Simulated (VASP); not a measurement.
# CuAu3: cell size and functional, part 2 of 2

Aim: relax CuAu3 at several levels of theory and compare the cells. The starting structure is a measured crystal structure from the Crystallography Open Database. The first relaxation on each setting starts from this cell expanded by 3 % in volume.

VASP 6.6.1.

Results so far: PBEsol 15.67 Å³ an atom; LDA 15.30 Å³ an atom; PBE 16.56 Å³ an atom.

### 5. Relaxation with PBEsol + D3(BJ)

Level of this step: PBEsol with D3(BJ); plane waves and PAW (Au, Cu) (VASP).

D3 with Becke-Johnson damping keeps a finite attraction at short range. This run starts from the cell of an earlier relaxation, which isn't shown; the restart sets up the plane waves anew.

INCAR reads:

```
SYSTEM = CuAu3
PREC = Accurate
ENCUT = 450
EDIFF = 1E-06
NELM = 100
ISMEAR = 1
SIGMA = 0.15
LREAL = .FALSE.
ALGO = Normal
GGA = PS
IVDW = 12
NBANDS = 28
LASPH = .TRUE.
LORBIT = 11
LWAVE = .FALSE.
LCHARG = .FALSE.
KPAR = 8
IBRION = 2
NSW = 50
ISIF = 3
EDIFFG = -0.006
```

POSCAR reads:

```
CuAu3
1.0
    3.9259313330      0.0000000000      0.0000000000
    0.0000000000      3.9259313330      0.0000000000
    0.0000000000      0.0000000000      3.9259313330
Au Cu
3 1
Direct
    0.5000000000      0.5000000000      0.0000000000
    0.5000000000      0.0000000000      0.5000000000
    0.0000000000      0.5000000000      0.5000000000
    0.0000000000      0.0000000000      0.0000000000
```

KPOINTS reads:

```
Automatic mesh
0
Gamma
10 10 10
0 0 0
```

PAW data sets: Au and Cu (PBE family, release 64).

The run is started by

```sh
> mpirun -np 8 vasp_std
```

Log:

```text
[banner, memory and clock lines left out]
running    8 mpi-ranks, on    1 nodes
[...]
[... a notice as in an earlier step ...]

 [... a notice as in an earlier step ...]

 LDA part: xc-table for (Slater+PW92), standard interpolation
 POSCAR, INCAR and KPOINTS ok, starting setup
[...]
entering main loop
       N       E                     dE             d eps       ncg     rms          rms(c)
DAV:   1     0.346866104390E+03    0.34687E+03   -0.20103E+04  3208   0.174E+03
DAV:   2     0.450488102074E+01   -0.34236E+03   -0.32344E+03  3348   0.386E+02
DAV:   3    -0.175006024554E+02   -0.22005E+02   -0.21059E+02  3552   0.106E+02
DAV:   4    -0.179590383796E+02   -0.45844E+00   -0.45747E+00  3516   0.139E+01
[...]
DAV:  12    -0.161424807062E+02    0.45871E-04   -0.29711E-04  4696   0.443E-01    0.205E-02
DAV:  13    -0.161424808422E+02   -0.13596E-06   -0.20489E-05  3984   0.459E-02    0.383E-03
DAV:  14    -0.161424808639E+02   -0.21731E-07   -0.16512E-07  1776   0.344E-03
[...]
DAV:   4    -0.161402039983E+02    0.38842E-04   -0.15605E-04  4100   0.329E-01    0.355E-02
DAV:   5    -0.161402028530E+02    0.11453E-05   -0.23307E-05  4644   0.113E-01    0.764E-03
DAV:   6    -0.161402020812E+02    0.77179E-06   -0.23087E-06  1724   0.418E-02
   2 F= -.18647859E+02 E0= -.18647093E+02  d E =0.119233E-04
 trial-energy change:    0.000012  1 .order    0.000004   -0.000022    0.000030
 step:   0.2500(harm=  0.4243)  dis= 0.00000  next Energy=   -18.647874 (dE=-0.262E-05)
[...]
N       E                     dE             d eps       ncg     rms          rms(c)
DAV:   1    -0.161421888075E+02   -0.19860E-02   -0.46401E-03  3944   0.863E-01    0.114E-01
DAV:   2    -0.161419889927E+02    0.19981E-03   -0.15756E-03  3980   0.870E-01    0.543E-02
DAV:   3    -0.161419442095E+02    0.44783E-04   -0.85097E-04  3948   0.805E-01    0.586E-02
DAV:   4    -0.161419201074E+02    0.24102E-04   -0.90142E-05  4072   0.253E-01    0.271E-02
DAV:   5    -0.161419171996E+02    0.29078E-05   -0.14843E-05  4136   0.927E-02    0.633E-03
DAV:   6    -0.161419169877E+02    0.21182E-06   -0.16709E-06  1624   0.364E-02
   3 F= -.18647874E+02 E0= -.18647101E+02  d E =-.250174E-05
[...]
reached required accuracy - stopping structural energy minimisation
```

It took 47 s on 8 MPI ranks of AMD EPYC 7R43, shared host; peak memory 1.6 GiB.

OUTCAR, selected parts (step 5):

```text
 Edisp (eV)   -2.50766

 Edisp (eV)   -2.50596

  Total       0.00938     0.00938     0.00938     0.00000     0.00000    -0.00000
  in kB       0.24841     0.24841     0.24841     0.00000     0.00000    -0.00000
  external pressure =        0.25 kB  Pullay stress =        0.00 kB

 POSITION                                       TOTAL-FORCE (eV/Angst)
 -----------------------------------------------------------------------------------
      1.96282      1.96282     -0.00000         0.000000      0.000000      0.000000
      1.96282     -0.00000      1.96282         0.000000     -0.000000      0.000000
      0.00000      1.96282      1.96282        -0.000000     -0.000000      0.000000
      0.00000      0.00000      0.00000         0.000000      0.000000      0.000000
 -----------------------------------------------------------------------------------
    total drift:                                0.000000      0.000000      0.000000

  FREE ENERGIE OF THE ION-ELECTRON SYSTEM (eV)
  ---------------------------------------------------
  free  energy   TOTEN  =       -18.6478735783 eV

  energy  without entropy=      -18.6455551356  energy(sigma->0) =      -18.64710076

[... 2 parts as in an earlier step ...]

[... 2 further parts left out ...]
[key lines of the parts left out:]
E-fermi :   9.7009
```

With PBEsol + D3(BJ) the relaxed cell holds 15.124 Å³ an atom, -4.04 % against the measured cell, with a = 3.926 Å. That is -3.51 % from PBEsol.

### 6. Relaxation with r2SCAN

r2SCAN adds the kinetic-energy density, costs more than a GGA and is run with LASPH.

Changes to INCAR since step 5:

```diff
@@ -9,6 +9,5 @@
 ALGO = Normal
-GGA = PS
-IVDW = 12
+METAGGA = R2SCAN
+LASPH = .TRUE.
 NBANDS = 28
-LASPH = .TRUE.
 LORBIT = 11
```

POSCAR reads:

```
CuAu3
1.0
    4.0194085035      0.0000000000      0.0000000000
    0.0000000000      4.0194085035      0.0000000000
    0.0000000000      0.0000000000      4.0194085035
Au Cu
3 1
Direct
    0.5000000000      0.5000000000      0.0000000000
    0.5000000000      0.0000000000      0.5000000000
    0.0000000000      0.5000000000      0.5000000000
    0.0000000000      0.0000000000      0.0000000000
```

KPOINTS is that of step 5.

The run is started by

```sh
> mpirun -np 8 vasp_std
```

Log:

```text
[banner, memory and clock lines left out]
running    8 mpi-ranks, on    1 nodes
[...]
[... a notice as in an earlier step ...]

 [... a notice as in an earlier step ...]

 LDA part: xc-table for (None), standard interpolation
 POSCAR, INCAR and KPOINTS ok, starting setup
[...]
entering main loop
       N       E                     dE             d eps       ncg     rms          rms(c)
DAV:   1     0.190232281273E+03    0.19023E+03   -0.20534E+04  3232   0.176E+03
DAV:   2    -0.153958471413E+03   -0.34419E+03   -0.32539E+03  3344   0.388E+02
DAV:   3    -0.176499077961E+03   -0.22541E+02   -0.21599E+02  3600   0.106E+02
DAV:   4    -0.177012310385E+03   -0.51323E+00   -0.51164E+00  3536   0.147E+01
[...]
DAV:  13    -0.162710906960E+03    0.24768E-04   -0.89185E-05  3572   0.935E-02    0.658E-03
DAV:  14    -0.162710908787E+03   -0.18266E-05   -0.38330E-06  2912   0.225E-02    0.326E-03
DAV:  15    -0.162710908526E+03    0.26102E-06   -0.10627E-06  1732   0.284E-02
[...]
2 F= -.16271068E+03 E0= -.16271078E+03  d E =0.226750E-03
 trial-energy change:    0.000227  1 .order    0.000207   -0.002564    0.002978
 step:   0.4573(harm=  0.4627)  dis= 0.00000  next Energy=  -162.711493 (dE=-0.584E-03)
[...]
N       E                     dE             d eps       ncg     rms          rms(c)
DAV:   1    -0.162727876312E+03   -0.17194E-01   -0.28545E-01  3820   0.674E+00    0.880E-01
DAV:   2    -0.162715134840E+03    0.12741E-01   -0.92216E-02  4016   0.643E+00    0.393E-01
DAV:   3    -0.162712948475E+03    0.21864E-02   -0.47216E-02  3968   0.554E+00    0.425E-01
DAV:   4    -0.162711668387E+03    0.12801E-02   -0.47661E-03  4092   0.181E+00    0.220E-01
DAV:   5    -0.162711570657E+03    0.97730E-04   -0.13225E-03  4656   0.886E-01    0.819E-02
DAV:   6    -0.162711527611E+03    0.43046E-04   -0.29758E-04  4760   0.411E-01    0.610E-03
DAV:   7    -0.162711529701E+03   -0.20905E-05   -0.87801E-06  4036   0.334E-02    0.355E-03
DAV:   8    -0.162711532200E+03   -0.24991E-05   -0.82122E-07  1704   0.826E-03    0.863E-04
DAV:   9    -0.162711532120E+03    0.80020E-07   -0.84278E-08  1596   0.305E-03
   3 F= -.16271153E+03 E0= -.16271170E+03  d E =-.623595E-03
[...]
reached required accuracy - stopping structural energy minimisation
```

Run time: 3.3 min. Hardware: 8 MPI ranks; peak memory 1.6 GiB; 26 min of CPU time.

From OUTCAR (step 6):

```text
  Total       -0.0007255     -0.0007255     -0.0007255      0.0000000      0.0000000      0.0000000
  in kB       -0.0179787     -0.0179787     -0.0179787      0.0000000      0.0000000      0.0000000
  external PRESSURE =      -0.0179787 kB  Pullay stress =       0.0000000 kB

 POSITION                                       TOTAL-FORCE (eV/Angst)
 -----------------------------------------------------------------------------------
      2.00675      2.00675      0.00000         0.000000      0.000000      0.000000
      2.00675      0.00000      2.00675        -0.000000      0.000000      0.000000
     -0.00000      2.00675      2.00675        -0.000000      0.000000      0.000000
      0.00000      0.00000      0.00000         0.000000      0.000000      0.000000
 -----------------------------------------------------------------------------------
    total drift:                                0.000000      0.000000      0.000000

  FREE ENERGIE OF THE ION-ELECTRON SYSTEM (eV)
  ---------------------------------------------------
  free  energy   TOTEN  =      -162.7115321205 eV

  energy  without entropy=     -162.7120316501  energy(sigma->0) =     -162.71169863

[... 2 parts as in an earlier step ...]

[... 2 further parts left out ...]
[key lines of the parts left out:]
E-fermi :   8.6823
```

With r2SCAN the relaxed cell holds 16.163 Å³ an atom, +2.55 % against the measured cell, with a = 4.014 Å. That is +3.12 % from PBEsol.

### 7. Relaxation with r2SCAN + rVV10

rVV10 adds a nonlocal correlation energy for dispersion. This run starts from the cell of an earlier relaxation, which isn't shown; the restart sets up the plane waves anew.

Changes to INCAR since step 6:

```diff
@@ -10,2 +10,6 @@
 METAGGA = R2SCAN
+LUSE_VDW = .TRUE.
+IVDW_NL = 2
+BPARAM = 11.95
+CPARAM = 0.0093
 LASPH = .TRUE.
```

POSCAR reads:

```
CuAu3
1.0
    3.9979580610      0.0000000000      0.0000000000
    0.0000000000      3.9979580610      0.0000000000
    0.0000000000      0.0000000000      3.9979580610
Au Cu
3 1
Direct
    0.5000000000      0.5000000000      0.0000000000
    0.5000000000      0.0000000000      0.5000000000
    0.0000000000      0.5000000000      0.5000000000
    0.0000000000      0.0000000000      0.0000000000
```

KPOINTS is that of step 6.

The run is started by

```sh
> mpirun -np 8 vasp_std
```

Log:

```text
[banner, memory and clock lines left out]
running    8 mpi-ranks, on    1 nodes
[...]
[... a notice as in an earlier step ...]

|                                                                             |
|               ----> ADVICE to this user running VASP <----                  |
|                                                                             |
|     You have switched on vdW-DFT.                                           |
|     This routine was written and supplied by Jiri Klimes. We recommend      |
|     that you carefully read and cite the following publications:            |
|       J. Klimes, D.R. Bowler, A. Michelides                                 |
|          J. Phys.: Cond Matt. 22 022201 (2010)                              |
|       J. Klimes, D.R. Bowler, A. Michelides                                 |
|          Phys. Rev. B. 83, 195131 (2011)                                    |
|     and references therein.                                                 |
[...]
Total rVV10 correction in eV:      0.9192867    50.6099690
Total rVV10 correction in eV:      0.9192867    50.6099690
Total rVV10 correction in eV:      0.9192867    50.6099690
DAV:  15    -0.161786006321E+03    0.22818E-06   -0.88082E-07  1728   0.248E-02
Total rVV10 correction in eV:      0.9192931    50.6099690
Total rVV10 correction in eV:      0.9192931    50.6099690
Total rVV10 correction in eV:      0.9192931    50.6099690
Total rVV10 correction in eV:      0.9192931    50.6099690
Total rVV10 correction in eV:      0.9192931    50.6099690
Total rVV10 correction in eV:      0.9192931    50.6099690
Total rVV10 correction in eV:      0.9192931    50.6099690
Total rVV10 correction in eV:      0.9192931    50.6099690
Total rVV10 correction in eV:      0.9192860    50.6099690
Total rVV10 correction in eV:      0.9192860    50.6099690
Total rVV10 correction in eV:      0.9192860    50.6099690
Total rVV10 correction in eV:      0.9192860    50.6099690
Total rVV10 correction in eV:      0.9192860    50.6099690
Total rVV10 correction in eV:      0.9192860    50.6099690
Total rVV10 correction in eV:      0.9192860    50.6099690
Total rVV10 correction in eV:      0.9192860    50.6099690
   1 F= -.16178601E+03 E0= -.16178592E+03  d E =-.161786E+03
[...]
reached required accuracy - stopping structural energy minimisation
```

The job ended after 2.1 min (8 MPI ranks; peak memory 2.2 GiB; 17 min of CPU time).

From OUTCAR (step 7):

```text
  Total        0.0035967      0.0035967      0.0035967      0.0000000      0.0000000     -0.0000000
  in kB        0.0901769      0.0901769      0.0901769      0.0000000      0.0000000     -0.0000000
  external PRESSURE =       0.0901769 kB  Pullay stress =       0.0000000 kB

 POSITION                                       TOTAL-FORCE (eV/Angst)
 -----------------------------------------------------------------------------------
      1.99898      1.99898      0.00000         0.000000      0.000000      0.000000
      1.99898      0.00000      1.99898         0.000000      0.000000      0.000000
      0.00000      1.99898      1.99898         0.000000      0.000000      0.000000
      0.00000      0.00000      0.00000         0.000000      0.000000      0.000000
 -----------------------------------------------------------------------------------
    total drift:                                0.000000      0.000000      0.000000

  FREE ENERGIE OF THE ION-ELECTRON SYSTEM (eV)
  ---------------------------------------------------
  free  energy   TOTEN  =      -161.7860063206 eV

  energy  without entropy=     -161.7857424120  energy(sigma->0) =     -161.78591835

[... 2 parts as in an earlier step ...]

[... 2 further parts left out ...]
[key lines of the parts left out:]
E-fermi :   8.8481
```

With r2SCAN + rVV10 the relaxed cell holds 15.976 Å³ an atom, +1.36 % against the measured cell, with a = 3.998 Å. That is +1.92 % from PBEsol.

### 8. All runs side by side

```tsv
level	volume (Å³/atom)	against the measured cell (%)	a (Å)	pressure left (GPa)	core minutes
PBEsol	15.674	-0.55	3.9727	-0.02	14.5
LDA	15.297	-2.95	3.9405	-0.03	10.7
PBE	16.563	5.09	4.0464	-0.03	10.4
PBEsol + D3(BJ)	15.124	-4.04	3.9256	0.02	16.1
r2SCAN	16.163	2.55	4.0135	0.0	26.7
r2SCAN + rVV10	15.976	1.36	3.998	0.01	54.1
```

Core minutes are wall time times ranks, summed over the relaxations behind a row (those for a bulk modulus apart), on shared hosts.

### 9. Summary of results

```yaml
volume_pbesol: 15.67 Å³/atom
volume_lda: 15.30 Å³/atom
volume_pbe: 16.56 Å³/atom
volume_pbesol_d3_bj: 15.12 Å³/atom
volume_r2scan: 16.16 Å³/atom
volume_r2scan_rvv10: 15.98 Å³/atom
```

**Reading.** Across 6 levels the volume of CuAu3 spans 9.5 %, from 15.12 Å³ an atom (PBEsol + D3(BJ)) to 16.56 Å³ (PBE). Against the measured volume of the starting structure, PBEsol comes nearest (-0.6 %) and PBE lies farthest (+5.1 %). The measured cell holds zero-point expansion and, unless it was taken cold, thermal expansion, which the runs lack, so small differences decide nothing. Adding D3(BJ) to PBEsol changes the volume by -3.5 %. Adding rVV10 to r2SCAN changes the volume by -1.2 %. Spin-orbit coupling is left out of all runs, which can matter with elements this heavy. All runs keep the symmetry of the start, so they can't find a distortion of lower symmetry. Further runs on this material are not shown.

[Lines on the potential files, build, host, timing and source positions are cut from VASP's logs without a mark.]

[Logs are printed without paths, hosts, clocks, repeated set-up lines and the standing remarks that a program may print on its own settings, such as how far it seeks lower states.]

[Hosts, paths, dates, database ids (printed as entryN), source tags and the programs' standing remarks are cut or masked in the printed files.]
